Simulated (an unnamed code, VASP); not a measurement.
# Cross-check of H20C30S7 (amorphous polythiophene at 400 K) between VASP and the unnamed code

Wanted: the spread between two codes on one cell, functional and k mesh. Of the first pair: The structure shown is the start of the unnamed-code relaxation below; VASP solves that cell, so the two are compared at the walk's first step.

Main program and level: unnamed code; plane waves, with VASP 6.6.1 beside it; PBE with D3(BJ).

### 1. The starting structure

The cell holds 114 atoms: 60 C, 14 S and 40 H. Cell: a = 11.615 Å, b = 11.615 Å, c = 11.615 Å, α = 90.0°, β = 90.0°, γ = 90.0°. As first built, before any earlier steps moved the atoms or strained the cell (in the runner's words): 2 polythiophene chains of 7 units placed at random, at 1.28 g/cm^3; overlaps pushed apart, then 20 ps at 800 K with MMFF94 bonds, angles, torsions, charges and radii (Halgren, J. Comput. Chem. 17, 490 (1996)) in harmonic and 12-6 forms; charges of ions scaled by 0.8. Snapshot after 30 ps at 400 K and fixed volume.

### 2. The unnamed code: relaxation, PBE with D3(BJ)

The unnamed code runs on its default PAW (the set named soft_2) files.

The two programs are compared at the cell with which this relaxation starts, whose forces are those of its first step.

input.yaml reads:

```yaml
crystal:
  lattice:
    - [11.61522, 0.0, 0.0]
    - [0.0, 11.61522, 0.0]
    - [0.0, 0.0, 11.61522]
  atoms:
    - { symbol: C, position: [0.97325, 0.44883, 0.31515] }
    - { symbol: C, position: [0.94509, 0.45211, 0.19382] }
    - { symbol: C, position: [0.83488, 0.44208, 0.14573] }
    - { symbol: C, position: [0.83197, 0.46244, 0.02378] }
    - { symbol: C, position: [0.94154, 0.47974, 0.98718] }
    - { symbol: S, position: [0.04645, 0.44597, 0.08548] }
    - { symbol: C, position: [0.9661, 0.49522, 0.87054] }
    - { symbol: C, position: [0.90246, 0.44486, 0.78148] }
    - { symbol: C, position: [0.95722, 0.44328, 0.67252] }
    - { symbol: C, position: [0.06058, 0.49463, 0.67221] }
    - { symbol: S, position: [0.08241, 0.55692, 0.8088] }
    - { symbol: C, position: [0.1495, 0.50138, 0.5885] }
    - { symbol: C, position: [0.21776, 0.60009, 0.5563] }
    - { symbol: C, position: [0.29033, 0.57526, 0.46368] }
    - { symbol: C, position: [0.29334, 0.45446, 0.44757] }
    - { symbol: S, position: [0.1913, 0.38094, 0.52213] }
    - { symbol: C, position: [0.38251, 0.38906, 0.38952] }
    - { symbol: C, position: [0.37012, 0.35429, 0.27549] }
    - { symbol: C, position: [0.46528, 0.28304, 0.23538] }
    - { symbol: C, position: [0.5486, 0.28554, 0.32179] }
    - { symbol: S, position: [0.52044, 0.37528, 0.43103] }
    - { symbol: C, position: [0.65236, 0.22363, 0.32891] }
    - { symbol: C, position: [0.70462, 0.16874, 0.23863] }
    - { symbol: C, position: [0.80314, 0.10615, 0.27495] }
    - { symbol: C, position: [0.84106, 0.12614, 0.38537] }
    - { symbol: S, position: [0.74397, 0.21207, 0.44786] }
    - { symbol: C, position: [0.94403, 0.09426, 0.44566] }
    - { symbol: C, position: [0.96634, 0.11102, 0.56098] }
    - { symbol: C, position: [0.08969, 0.09247, 0.58074] }
    - { symbol: C, position: [0.13769, 0.02063, 0.49682] }
[... 78 atom lines left out ...]
    - { symbol: H, position: [0.06866, 0.7485, 0.33576] }
    - { symbol: H, position: [0.00283, 0.77799, 0.51167] }
    - { symbol: H, position: [0.89109, 0.78124, 0.72722] }
    - { symbol: H, position: [0.75033, 0.65847, 0.81907] }
    - { symbol: H, position: [0.66307, 0.57348, 0.73436] }
    - { symbol: H, position: [0.61575, 0.7179, 0.75724] }
kpoints:
  mp_grid: { grid: [1, 1, 1] }
hamiltonian:
  xc: pbe
  dispersion: d3bj
scf:
  occupations: { method: fixed }
output:
  forces: true
relax:
  f_tol: 0.05
  max_steps: 150
  cell: {}
```

Run with:

```bash
$ dft run input.yaml --threads 4 --pin off --max-ram 8192MiB --backend cpu --events-out ev --progress --plain --runs-dir out
```

Numbers of over 12 decimals in the logs are rounded to 6 here.

The program printed:

```text
Engine: dft, x86_64-unknown-linux-gnu
Pseudopotentials: kind: paw
Pseudopotential: C, paw, valence charge 4, recommended cutoff 420 eV (normal), C.paw
Pseudopotential: S, paw, valence charge 6, recommended cutoff 420 eV (normal), S.paw
Pseudopotential: H, paw, valence charge 1, recommended cutoff 420 eV (normal), H.paw
Functional definition: PBE
  parameter kappa = 0.804
  parameter beta = 0.066725
  exchange = pbe_x(kappa = kappa, mu = beta*pi^2/3)
  correlation = pbe_c(beta = beta)
Crystal: 114 atoms, lattice volume = 1567.048 Å³
Basis set: ecut = 420 eV, 30647 PW (Γ), exchange–correlation on 160×160×160 points (8 copies of the dense FFT grid, shifted against one another)
Bands: 296, of which v1, the nominal top of the filled ones, is band 182 counted from 1 (181 counted from 0)
Symmetry: 1 space group operations
Space group: P1 (ITA 1), of the structure as read, at distance tolerance 1.2e-4 Å
k-points: 1
Non-local potential: C, projectors of the file, l = 0: 2, l = 1: 2, l = 2: 1
Non-local potential: S, projectors of the file, l = 0: 2, l = 1: 2, l = 2: 2
Non-local potential: H, projectors of the file, l = 0: 2, l = 1: 1
PAW form: soft (Blöchl's): semilocal exchange-correlation on the pseudo side does not see the compensation charge
PAW one-centre angular grid: C, 110 points (default); XC on 64 Gauss nodes
PAW one-centre angular grid: S, 110 points (default); XC on 64 Gauss nodes
PAW one-centre angular grid: H, 110 points (default); XC on 64 Gauss nodes
Initial density: superposition of atomic densities (neutral atoms: chi_scale 0, normalization atom), corrected by the library's trained network
Initial wavefunctions: pseudopotential atomic-orbital guess
Functional: x = pbe(κ = 0.804, μ = 0.219515), c = pbe(β = 0.066725)
SCF iter   1: F=—  HF=-28316.050304 eV  |F-HF|=—  |Δ(HF+E_count)|=         —  Δρ=7.21e-3  dr2=1.68e0  ethr=1.77e-3  ⟨swp⟩=5.0  Hψ=960  notcnv=0  defer=111
preconditioner: auto → Resta (q_TF=auto, 2.139 Å⁻¹)  ε∞=2.6  [insulator: Δε(μ)=1.827 eV  Ē_g=13.956 eV  n_scr=250 (ndim 8)  ℏωp=17.9 eV  f_vac=0.214  ε∞_Penn≈2.6]
SCF iter   2: F=—  HF=-28315.631697 eV  |F-HF|=—  |Δ(HF+E_count)|=   4.19e-1  Δρ=3.17e-3  dr2=1.43e-1  ethr=4.61e-4  ⟨swp⟩=2.0  Hψ=358  notcnv=0  defer=112
SCF iter   3: F=—  HF=-28315.630491 eV  |F-HF|=—  |Δ(HF+E_count)|=   1.21e-3  Δρ=1.34e-3  dr2=3.20e-2  ethr=3.93e-5  ⟨swp⟩=2.0  Hψ=329  notcnv=0  defer=51
automatic band count: iteration 3 solves 235 bands in place of 296: the levels show a gap, and the empty bands left out lie too high to hold charge; the band table lists the bands solved (type scf.n_extra_bands for more)
SCF iter   4: F=—  HF=-28315.636809 eV  |F-HF|=—  |Δ(HF+E_count)|=   6.32e-3  Δρ=5.40e-4  dr2=8.26e-3  ethr=8.80e-6  ⟨swp⟩=2.0  Hψ=332  notcnv=0  defer=51
SCF iter   5: F=—  HF=-28315.636418 eV  |F-HF|=—  |Δ(HF+E_count)|=   3.91e-4  Δρ=1.84e-4  dr2=8.32e-4  ethr=2.27e-6  ⟨swp⟩=2.0  Hψ=358  notcnv=0  defer=51
SCF iter   6: F=—  HF=-28315.636691 eV  |F-HF|=—  |Δ(HF+E_count)|=   2.73e-4  Δρ=6.98e-5  dr2=1.15e-4  ethr=2.29e-7  ⟨swp⟩=2.0  Hψ=311  notcnv=0  defer=50
SCF iter   7: F=—  HF=-28315.636695 eV  |F-HF|=—  |Δ(HF+E_count)|=   3.58e-6  Δρ=2.96e-5  dr2=2.20e-5  ethr=3.17e-8  ⟨swp⟩=2.0  Hψ=354  notcnv=0  defer=47
SCF iter   8: F=—  HF=-28315.636511 eV  |F-HF|=—  |Δ(HF+E_count)|=   1.84e-4  Δρ=8.95e-6  dr2=1.75e-6  ethr=6.05e-9  ⟨swp⟩=2.0  Hψ=376  notcnv=0  defer=46
SCF iter   9: F=—  HF=-28315.636511 eV  |F-HF|=—  |Δ(HF+E_count)|=   5.59e-7  Δρ=4.09e-6  dr2=3.95e-7  ethr=4.81e-10  ⟨swp⟩=2.0  Hψ=357  notcnv=0  defer=46
SCF iter  10: F=-28315.636512 eV  HF=-28315.636512 eV  |F-HF|=2.69e-10  |Δ(HF+E_count)|=   1.03e-7  Δρ=1.27e-6  dr2=4.00e-8  ethr=2.75e-11  ⟨swp⟩=4.0  Hψ=743  notcnv=0
SCF 1 converged in 10 iterations: F = -28315.636512 eV  dr2 = 4.00e-8
  greatest PAW one-centre occupation: 0.869 electrons in one spin orbital (limit 2), on the S atom at site 15 (counted from 0), in its partial waves of l = 0
relax step   1: F+E_penalty+E_count = -28315.63651159 eV  Δ(F+E_penalty+E_count) = +0.000e0 eV  max|allowed force component| = 3.898e0 eV/Å  Δτ_max = 0.0000 Å  P = +2.373 GPa  Ω = 1567.048 Å³  (10 SCF iters, dr2 threshold 1.00e-7 eV, accepted)
Crystal: 114 atoms, lattice volume = 1589.084 Å³
Basis set: ecut = 420 eV, 31133 PW (Γ), exchange–correlation on 160×160×160 points (8 copies of the dense FFT grid, shifted against one another)
Initial density: handed on by an earlier stage of this run
Initial wavefunctions: those handed on with the density
iter 1 solved again at ethr=4.41e-4 eV; its pass at ethr=3.10e-3 eV (dr2=1.60e0 eV) is discarded
SCF iter   1: F=—  HF=-28321.022952 eV  |F-HF|=—  |Δ(HF+E_count)|=         —  Δρ=1.26e-2  dr2=1.63e0  ethr=4.41e-4  ⟨swp⟩=1.0  Hψ=807  notcnv=0  defer=48
[...]
- { symbol: C, position: [0.869376, 0.404698, 0.769471] }
    - { symbol: C, position: [0.929680, 0.409910, 0.662239] }
    - { symbol: C, position: [0.047055, 0.476285, 0.664605] }
    - { symbol: S, position: [0.081461, 0.535155, 0.800997] }
    - { symbol: C, position: [0.140665, 0.493688, 0.576477] }
    - { symbol: C, position: [0.221188, 0.599337, 0.546923] }
    - { symbol: C, position: [0.309839, 0.578142, 0.465040] }
    - { symbol: C, position: [0.297236, 0.456222, 0.430479] }
    - { symbol: S, position: [0.175924, 0.367309, 0.502083] }
    - { symbol: C, position: [0.379342, 0.395250, 0.361789] }
    - { symbol: C, position: [0.363574, 0.331016, 0.259512] }
    - { symbol: C, position: [0.461673, 0.270646, 0.229797] }
    - { symbol: C, position: [0.553778, 0.287698, 0.310001] }
    - { symbol: S, position: [0.519090, 0.382434, 0.420540] }
    - { symbol: C, position: [0.662744, 0.234966, 0.313801] }
    - { symbol: C, position: [0.727884, 0.192396, 0.225156] }
    - { symbol: C, position: [0.828422, 0.142552, 0.261775] }
    - { symbol: C, position: [0.843168, 0.147222, 0.379458] }
    - { symbol: S, position: [0.728194, 0.212334, 0.444420] }
    - { symbol: C, position: [0.937162, 0.109610, 0.445617] }
    - { symbol: C, position: [0.947866, 0.102516, 0.563330] }
    - { symbol: C, position: [0.055403, 0.063479, 0.597219] }
    - { symbol: C, position: [0.129304, 0.040484, 0.506083] }
    - { symbol: S, position: [0.062895, 0.067230, 0.377618] }
    - { symbol: C, position: [0.241775, 0.993824, 0.507193] }
    - { symbol: C, position: [0.288711, 0.930873, 0.592633] }
    - { symbol: C, position: [0.400788, 0.895210, 0.561726] }
    - { symbol: C, position: [0.440379, 0.928940, 0.452842] }
    - { symbol: S, position: [0.339816, 1.009687, 0.389262] }
    - { symbol: C, position: [0.549412, 0.902649, 0.389139] }
    - { symbol: H, position: [0.961127, 0.366234, 0.330658] }
    - { symbol: H, position: [0.045940, 0.517318, 0.328891] }
    - { symbol: H, position: [0.890166, 0.492781, 0.369688] }
    - { symbol: H, position: [0.731793, 0.500762, 0.204506] }
    - { symbol: H, position: [0.724475, 0.505247, 0.980013] }
    - { symbol: H, position: [0.777851, 0.354102, 0.785251] }
    - { symbol: H, position: [0.888835, 0.367366, 0.584429] }
    - { symbol: H, position: [0.216058, 0.689385, 0.583399] }
    - { symbol: H, position: [0.381879, 0.649496, 0.432786] }
    - { symbol: H, position: [0.282000, 0.325719, 0.208467] }
    - { symbol: H, position: [0.462742, 0.211959, 0.154571] }
    - { symbol: H, position: [0.704578, 0.200068, 0.136221] }
    - { symbol: H, position: [0.889449, 0.104194, 0.203909] }
    - { symbol: H, position: [0.879457, 0.126096, 0.622677] }
    - { symbol: H, position: [0.079442, 0.051888, 0.685587] }
    - { symbol: H, position: [0.242637, 0.910501, 0.674308] }
    - { symbol: H, position: [0.451097, 0.844747, 0.617689] }
    - { symbol: H, position: [0.613522, 0.872586, 0.448145] }
    - { symbol: H, position: [0.524992, 0.828787, 0.325117] }
    - { symbol: H, position: [0.597722, 0.983193, 0.343430] }
[...]
- { symbol: S, position: [0.266988, 0.035182, 0.880263] }
[...]
- { symbol: S, position: [0.351485, 0.768255, 0.883372] }
[...]
- { symbol: S, position: [0.475654, 0.421465, 0.952043] }
[...]
- { symbol: S, position: [0.600362, 0.173929, 0.926927] }
[...]
- { symbol: S, position: [0.704597, 0.933026, 0.031167] }
[...]
- { symbol: C, position: [0.991309, 0.792738, 0.159530] }
    - { symbol: C, position: [1.002493, 0.758523, 0.273770] }
    - { symbol: C, position: [0.898453, 0.760571, 0.339551] }
    - { symbol: S, position: [0.786510, 0.806472, 0.257427] }
    - { symbol: C, position: [0.878125, 0.736591, 0.459436] }
    - { symbol: C, position: [0.962796, 0.753844, 0.545896] }
    - { symbol: C, position: [0.910580, 0.728597, 0.655650] }
    - { symbol: C, position: [0.786112, 0.691409, 0.655549] }
    - { symbol: S, position: [0.732956, 0.685177, 0.516557] }
    - { symbol: C, position: [0.702236, 0.656559, 0.754440] }
    - { symbol: H, position: [0.211524, 0.334614, 0.900568] }
    - { symbol: H, position: [0.061106, 0.250961, 0.889989] }
    - { symbol: H, position: [0.172207, 0.233437, 0.784017] }
    - { symbol: H, position: [0.128193, 0.175787, 0.115063] }
[...]
- { symbol: H, position: [0.985409, 0.861920, 0.910953] }
    - { symbol: H, position: [0.063303, 0.795577, 0.095754] }
    - { symbol: H, position: [0.084022, 0.732154, 0.308381] }
    - { symbol: H, position: [0.058804, 0.788216, 0.529688] }
    - { symbol: H, position: [0.962642, 0.737379, 0.734102] }
    - { symbol: H, position: [0.751796, 0.680370, 0.834167] }
    - { symbol: H, position: [0.665514, 0.557355, 0.754753] }
    - { symbol: H, position: [0.624109, 0.704742, 0.754533] }
```

Elapsed: 3.3 min, on 4 threads of Intel Xeon Platinum 8223CL at 3.00GHz (Skylake/Cascade Lake), shared host; peak memory 1.6 GiB.

In the SCF lines HF is the Harris–Foulkes energy and dr2 the Hartree energy of the density residual, in eV; the loop may stop once dr2 is under the threshold and the program's other checks hold. Hψ counts applications of the Hamiltonian.

### 3. VASP: single point, PBE with D3(BJ), start cell, pair 1

The same cell, functional and mesh now go to VASP, with its own data sets.

Lines of VASP's logs that name or quote its potential files are left out.

INCAR reads:

```
SYSTEM = H20C30S7
PREC = Accurate
ENCUT = 520
EDIFF = 1E-06
NELM = 120
ISMEAR = 0
SIGMA = 0.01
LREAL = Auto
ALGO = Normal
GGA = PE
IVDW = 12
NBANDS = 272
LORBIT = 11
LWAVE = .FALSE.
LCHARG = .FALSE.
ISIF = 2
LASPH = .TRUE.
GGA_COMPAT = .FALSE.
EFERMI = MIDGAP
NCORE = 4
```

POSCAR reads:

```
H20C30S7
1.0
   11.6152200000      0.0000000000      0.0000000000
    0.0000000000     11.6152200000      0.0000000000
    0.0000000000      0.0000000000     11.6152200000
C S H
60 14 40
Direct
    0.9732488924      0.4488335133      0.3151468504
    0.9450875661      0.4521136922      0.1938232767
    0.8348787195      0.4420837487      0.1457312044
    0.8319687445      0.4624363551      0.0237791449
    0.9415404960      0.4797412361      0.9871788911
    0.9661030958      0.4952209256      0.8705388275
    0.9024624587      0.4448559735      0.7814832608
    0.9572182016      0.4432804544      0.6725227762
    0.0605756929      0.4946268775      0.6722128380
    0.1495021188      0.5013766420      0.5885037046
    0.2177573907      0.6000919483      0.5562959634
    0.2903259689      0.5752624574      0.4636761077
    0.2933392566      0.4544640566      0.4475679324
    0.3825067455      0.3890584939      0.3895234012
    0.3701178282      0.3542937628      0.2754919838
    0.4652774549      0.2830424219      0.2353808193
    0.5485991656      0.2855391461      0.3217933022
    0.6523595765      0.2236289971      0.3289132707
    0.7046185953      0.1687441133      0.2386265607
    0.8031358855      0.1061538223      0.2749495920
    0.8410602640      0.1261362247      0.3853736735
    0.9440286107      0.0942642498      0.4456566471
    0.9663441588      0.1110181297      0.5609794735
    0.0896926619      0.0924734960      0.5807380317
    0.1376900308      0.0206281069      0.4968222728
    0.2520486052      0.9737826748      0.4981395101
    0.2893617168      0.9077400170      0.5852321351
    0.4028507424      0.8611890261      0.5461971448
    0.4368578469      0.9057340283      0.4411969812
    0.5391632703      0.8821270712      0.3723390517
[... 78 atom lines left out ...]
    0.0686599135      0.7485006741      0.3357577386
    0.0028324905      0.7779878470      0.5116734767
    0.8910894499      0.7812421977      0.7272182533
    0.7503258655      0.6584722459      0.8190718729
    0.6630696620      0.5734803129      0.7343640499
    0.6157524352      0.7179028895      0.7572392086
```

KPOINTS reads:

```
Automatic mesh
0
Gamma
1 1 1
0 0 0
```

PAW data sets: C, S and H (PBE family, release 64).

Run with:

```bash
$ mpirun -np 16 vasp_gam
```

The program printed:

```text
[banner, memory and clock lines left out]
running   16 mpi-ranks, on    1 nodes
[...]
LDA part: xc-table for (Slater+PW92), standard interpolation
 POSCAR, INCAR and KPOINTS ok, starting setup
[...]
entering main loop
       N       E                     dE             d eps       ncg     rms          rms(c)
DAV:   1     0.269057120863E+04    0.26906E+04   -0.18238E+05   552   0.122E+03
DAV:   2    -0.476869366858E+03   -0.31674E+04   -0.29993E+04   704   0.279E+02
DAV:   3    -0.801858054753E+03   -0.32499E+03   -0.32117E+03   672   0.911E+01
DAV:   4    -0.811575786270E+03   -0.97177E+01   -0.96604E+01   704   0.178E+01
[...]
DAV:  16    -0.733137159737E+03    0.10485E-04   -0.38488E-05   664   0.160E-02    0.153E-02
DAV:  17    -0.733137158129E+03    0.16073E-05   -0.11632E-05   672   0.795E-03    0.154E-02
DAV:  18    -0.733137157979E+03    0.15027E-06   -0.23481E-06   536   0.313E-03
   1 F= -.74252807E+03 E0= -.74252807E+03  d E =0.000000E+00
```

Parts of OUTCAR (step 3):

```text
  FREE ENERGIE OF THE ION-ELECTRON SYSTEM (eV)
  ---------------------------------------------------
  free  energy   TOTEN  =      -742.5280734401 eV

  energy  without entropy=     -742.5280734401  energy(sigma->0) =     -742.52807344
```

The run ends at a pressure of 2.27 GPa, with forces up to 4.4 eV/Å.

[end of part 1 of 2]

[Lines on the potential files, build, host, timing and source positions are cut from VASP's logs without a mark.]

[Logs are printed without paths, hosts, clocks, repeated set-up lines and the standing remarks that a program may print on its own settings, such as how far it seeks lower states.]

[Hosts, paths, dates, database ids (printed as entryN), source tags and the programs' standing remarks are cut or masked in the printed files.]

[VASP runs that did not converge can be left out without a line of their own.]

[The MMFF94 radii named for the starting cell were scaled by 0.96; in molecules described by MMFF94, hydrogen bound to N, O or S took a small fixed 12-6 site in their place.]
